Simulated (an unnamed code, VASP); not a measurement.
# AlP in two plane-wave programs

One calculation is typed for both programs; each brings its own data sets. How far apart do they land? The cell is taken from a series of runs on this material, whose earlier steps may have relaxed, scaled, displaced or heated it; both programs get it as it stands.

Calculated with the unnamed code; plane waves, with VASP 6.6.1 beside it; PBE.

**1. The structure**

The structure is cubic, space group F-43m (No. 216). The conventional cell has a = 5.615 Å, b = 5.615 Å, c = 5.615 Å, α = 90.00°, β = 90.00°, γ = 90.00°. Nearest to Al lie 4 P at 2.43 Å. P has 4 Al at 2.43 Å nearest. Farther neighbours are not listed.

**2. The unnamed code: zone-centre phonons, PBE**

The unnamed code runs on its PAW soft_1 files.

Second derivatives magnify differences that forces hide, and they need a tight electronic threshold.

Input file input.yaml:

```yaml
crystal:
  lattice:
    - [0.0, 2.8075839906, 2.8075839906]
    - [2.8075839906, 0.0, 2.8075839906]
    - [2.8075839906, 2.8075839906, 0.0]
  atoms:
    - { symbol: Al, position: [0.0, 0.0, 0.0] }
    - { symbol: P, position: [0.75, 0.75, 0.75] }
kpoints:
  mp_grid: { grid: [12, 12, 12] }
hamiltonian:
  xc: pbe
  pseudopotentials: { kind: paw, paw: { folder: soft_1 } }
scf:
  occupations: { method: fixed }
output:
  eigenvalues: true
phonons:
  method: dfpt
  dielectric: true
  rigid_motions: translations
```

Run with:

```console
dft run input.yaml --threads 4 --pin off --max-ram 10240MiB --backend cpu --events-out ev --progress --plain --runs-dir out
```

Numbers of over 12 decimals in the logs are rounded to 6 here.

Log:

```text
Engine: dft, x86_64-unknown-linux-gnu
Pseudopotentials: kind: paw
Pseudopotential: Al, paw, valence charge 3, recommended cutoff 420 eV (normal), soft_1/Al.paw
Pseudopotential: P, paw, valence charge 5, recommended cutoff 420 eV (normal), soft_1/P.paw
Functional definition: PBE
  parameter kappa = 0.804
  parameter beta = 0.066725
  exchange = pbe_x(kappa = kappa, mu = beta*pi^2/3)
  correlation = pbe_c(beta = beta)
Crystal: 2 atoms, lattice volume = 44.262 Å³
Basis set: ecut = 420 eV, 893 PW (Γ), exchange–correlation on 54×54×54 points (8 copies of the dense FFT grid, shifted against one another)
Bands: 8, of which v1, the nominal top of the filled ones, is band 4 counted from 1 (3 counted from 0)
Symmetry: 24 space group operations
k-points: 280 of 1728 (irreducible under 4 space group operations, time reversal used)
Non-local potential: Al, projectors of the file, l = 0: 2, l = 1: 2, l = 2: 1
Non-local potential: P, projectors of the file, l = 0: 2, l = 1: 2, l = 2: 1
PAW form: soft (Blöchl's): semilocal exchange-correlation on the pseudo side does not see the compensation charge
PAW one-centre angular grid: Al, 110 points (default); XC on 64 Gauss nodes
PAW one-centre angular grid: P, 110 points (default); XC on 64 Gauss nodes
Initial density: superposition of atomic densities (chi_scale 0.1, normalization cell, long waves kept (reshape's long-wave potential 0.00 eV rms))
Initial wavefunctions: pseudopotential atomic-orbital guess
Functional: x = pbe(κ = 0.804, μ = 0.219515), c = pbe(β = 0.066725)
SCF iter   1: F=—  HF=-1294.651732 eV  |F-HF|=—  |Δ(HF+E_count)|=         —  Δρ=4.08e-2  dr2=1.00e0  ethr=3.10e-3  ⟨swp⟩=5.3  Hψ=16652  notcnv=0  defer=524
preconditioner: auto → none  [insulator: Δε(μ)=2.262 eV  Ē_g=9.806 eV  n_scr=8 (ndim 8)  ℏωp=15.8 eV  f_vac=0.000  ε∞_Penn≈3.6]
SCF iter   2: F=—  HF=-1294.423986 eV  |F-HF|=—  |Δ(HF+E_count)|=   2.28e-1  Δρ=1.78e-2  dr2=1.02e-1  ethr=3.10e-3  ⟨swp⟩=3.3  Hψ=6340  notcnv=0  defer=527
SCF iter   3: F=—  HF=-1294.411998 eV  |F-HF|=—  |Δ(HF+E_count)|=   1.20e-2  Δρ=6.65e-3  dr2=1.60e-2  ethr=1.28e-3  ⟨swp⟩=1.8  Hψ=2636  notcnv=0  defer=526
SCF iter   4: F=—  HF=-1294.410831 eV  |F-HF|=—  |Δ(HF+E_count)|=   1.17e-3  Δρ=4.15e-4  dr2=6.71e-5  ethr=2.00e-4  ⟨swp⟩=2.9  Hψ=3417  notcnv=0  defer=548
SCF iter   5: F=—  HF=-1294.410881 eV  |F-HF|=—  |Δ(HF+E_count)|=   5.06e-5  Δρ=6.81e-5  dr2=1.26e-6  ethr=8.39e-7  ⟨swp⟩=2.1  Hψ=3769  notcnv=0  defer=526
SCF iter   6: F=—  HF=-1294.410883 eV  |F-HF|=—  |Δ(HF+E_count)|=   1.52e-6  Δρ=9.61e-6  dr2=4.05e-8  ethr=1.58e-8  ⟨swp⟩=2.3  Hψ=3352  notcnv=0  defer=166
SCF iter   7: F=—  HF=-1294.410883 eV  |F-HF|=—  |Δ(HF+E_count)|=   1.21e-8  Δρ=7.91e-7  dr2=3.69e-10  ethr=5.07e-10  ⟨swp⟩=2.3  Hψ=3299  notcnv=0  defer=168
SCF iter   8: F=-1294.410883 eV  HF=-1294.410883 eV  |F-HF|=0.00e0  |Δ(HF+E_count)|=  1.50e-10  Δρ=1.71e-7  dr2=8.28e-12  ethr=1.25e-12  ⟨swp⟩=10.1  Hψ=18783  notcnv=0
SCF 1 converged in 8 iterations: F = -1294.410883 eV  dr2 = 8.28e-12
  greatest PAW one-centre occupation: 0.772 electrons in one spin orbital (limit 2), on the P atom at site 1 (counted from 0), in its partial waves of l = 0
NSCF: frozen V_eff on 1 k-points
DFPT response loops at Γ: preconditioner auto → none (the input reference at scf.mixing.eps_inf says where Resta's filter doesn't serve); β = 0.50; Broyden in place of MSR1
── the response to a field inside a basis, on 12×12×12 k-points: an SCF that follows is theirs, and a resumed run solves both again ──
Bands: 5, of which v1, the nominal top of the filled ones, is band 4 counted from 1 (3 counted from 0)
k-points: 182 of 1728 (irreducible under 6 space group operations, time reversal used)
Initial density: handed on by an earlier stage of this run
Initial wavefunctions: pseudopotential atomic-orbital guess (no wavefunctions were taken with the density)
Eigensolver: Dense (182 Hₖ)
SCF iter   1: F=—  HF=-1294.410374 eV  |F-HF|=—  |Δ(HF+E_count)|=         —  Δρ=2.08e-5  dr2=4.82e-8  ethr=1.00e-1
preconditioner: auto → none  [insulator: Δε(μ)=1.820 eV  Ē_g=7.515 eV  n_scr=8 (ndim 8)  ℏωp=15.8 eV  f_vac=0.000  ε∞_Penn≈5.4]
SCF iter   2: F=-1294.410374 eV  HF=-1294.410374 eV  |F-HF|=9.33e-8  |Δ(HF+E_count)|=   2.69e-7  Δρ=1.06e-5  dr2=1.25e-8  ethr=6.02e-10
SCF 1 converged in 2 iterations: F = -1294.410374 eV  dr2 = 1.25e-8
DFPT response loops at Γ: mixed as the last ones told, above
SCF converged after 8 iterations
Free energy (F): -1294.410883 eV
Harris-Foulkes:  -1294.410883 eV  (|F-HF|=0.00e0)
Internal energy: -1294.410883 eV  (E = F + TS)
E sigma→0 (E₀):  -1294.410883 eV
Fermi energy:    4.255115 eV
--- Per-component energies (eV) ---
  E_band       = 0.064714
  E_kinetic    = 89.622490
  E_local      = -84.619890  (includes V_loc(G=0)·N_el)
  E_nonlocal   = 41.986320
  E_hartree    = 26.645091
  E_xc         = -109.822959
  E_vxc        = -89.131908  (∫ρ·V_xc dr)
  E_paw        = -1027.496776  (= ΣΔE_a)
  E_vpaw       = -11.082477  (= ΣTr[D̂ρ^β])
  E_aug_tail   = -0.000002  (compensation charges beyond the density's cutoff)
  E_ewald      = -230.725156
  E_smearing   = -0.000000  (= −TS)
  E_closure    = 0.000000  (closes the sum)
  Σ components = -1294.410883   (vs F -1294.410883, Δ=0.00e0)
--- Band table (eV; the first three rows and the last of 280) ---
  k-point 0: bands = ["-6.7823", "4.2551", "4.2551", "4.2551", "6.8582", "8.6986", "8.6986", "8.6986"]
  k-point 1: bands = ["-6.7124", "3.6232", "4.1907", "4.1907", "7.2669", "8.7899", "8.8254", "8.8254"]
  k-point 2: bands = ["-6.5086", "2.4403", "4.0318", "4.0318", "7.4573", "9.1024", "9.1024", "9.4997"]
  k-point 279: bands = ["-4.6876", "-0.4521", "1.3904", "1.7131", "8.5613", "9.7746", "10.3413", "10.3433"]
--- Phonons (Γ-DFPT): 2 representative perturbations + reference, on 280 of 1728 k-points (Σ response iterations 6) ---
  k mesh reduced under 4 symmetry operations, with k and −k counted as one. Each operation leaves every solved perturbation unchanged. A smaller set is not considered because the run solves the response to a homogeneous field
  ASR residual: 1.449e-5 → 0.000e0 eV/Å²; symmetrization residual: 7.201e-7 eV/Å²
  ASR residual per site (eV/Å²): 1.45e-5 1.42e-5
  Γ frequencies (cm⁻¹): 0.00 0.00 0.00 397.30 397.30 397.30
  ε∞ (high-frequency dielectric tensor):
        8.266933     0.000000    -0.000000
        0.000000     8.266933     0.000000
       -0.000000     0.000000     8.266933
  ε⁰ (static dielectric tensor: ions relaxed, cell fixed):
       10.809696    -0.000000     0.000000
       -0.000000    10.809696     0.000000
        0.000000     0.000000    10.809696
  ε⁰ − ε∞ (ionic part):
        2.542763    -0.000000     0.000000
       -0.000000     2.542763     0.000000
        0.000000     0.000000     2.542763
  softest optical mode at Γ: 397.30 cm⁻¹; the repairs (sum rule, projections) moved no ω² at Γ by more than (0.44 cm⁻¹)²
  Born effective charges Z* (e; rows j = field, columns β = displacement):
    site 0:
         2.28173   -0.00000    0.00000
        -0.00000    2.28173    0.00000
         0.00000    0.00000    2.28173
    site 1:
        -2.28173    0.00000   -0.00000
         0.00000   -2.28173   -0.00000
        -0.00000   -0.00000   -2.28173
  Z* charge neutrality: 7.074e-5 e pre-enforcement
  solved inside a basis spanned on kpoints, on 12×12×12 k-points, its susceptibility summed on 16×16×16: ε∞ is read to err by 2.2e-2, Z* by 7.3e-3 e (field_mesh: kpoints solves on kpoints); Z* is corrected for what the basis lacks
  optical modes at Γ without the LO–TO term, one row a degenerate level:
      ω (cm⁻¹)  modes    IR ((D/Å)²/amu)
        397.30      3            24.9886
  optical modes at Γ + LO–TO along q̂ = [1.0000, 0.0000, 0.0000]:
      ω (cm⁻¹)  modes    IR ((D/Å)²/amu)
        397.30      2            16.6591
        454.32      1             8.3295
  optical modes at Γ + LO–TO along q̂ = [0.0000, 1.0000, 0.0000]:
      ω (cm⁻¹)  modes    IR ((D/Å)²/amu)
        397.30      2            16.6591
        454.32      1             8.3295
  optical modes at Γ + LO–TO along q̂ = [0.0000, 0.0000, 1.0000]:
      ω (cm⁻¹)  modes    IR ((D/Å)²/amu)
        397.30      2            16.6591
        454.32      1             8.3295
```

Wall time 14 s (4 threads of AMD EPYC 7B13 (Zen 3), shared host); peak memory 0.66 GiB.

The column dr2 measures how far the density is from self-consistency, as an energy; F and HF (Harris–Foulkes) agree once it is small.

(Part 1 of 2 ends here.)

[Lines on the potential files, build, host, timing and source positions are cut from VASP's logs without a mark.]

[Logs are printed without paths, hosts, clocks, repeated set-up lines and the standing remarks that a program may print on its own settings, such as how far it seeks lower states.]

[Hosts, paths, dates, database ids (printed as entryN), source tags and the programs' standing remarks are cut or masked in the printed files.]

[VASP runs that did not converge can be left out without a line of their own.]
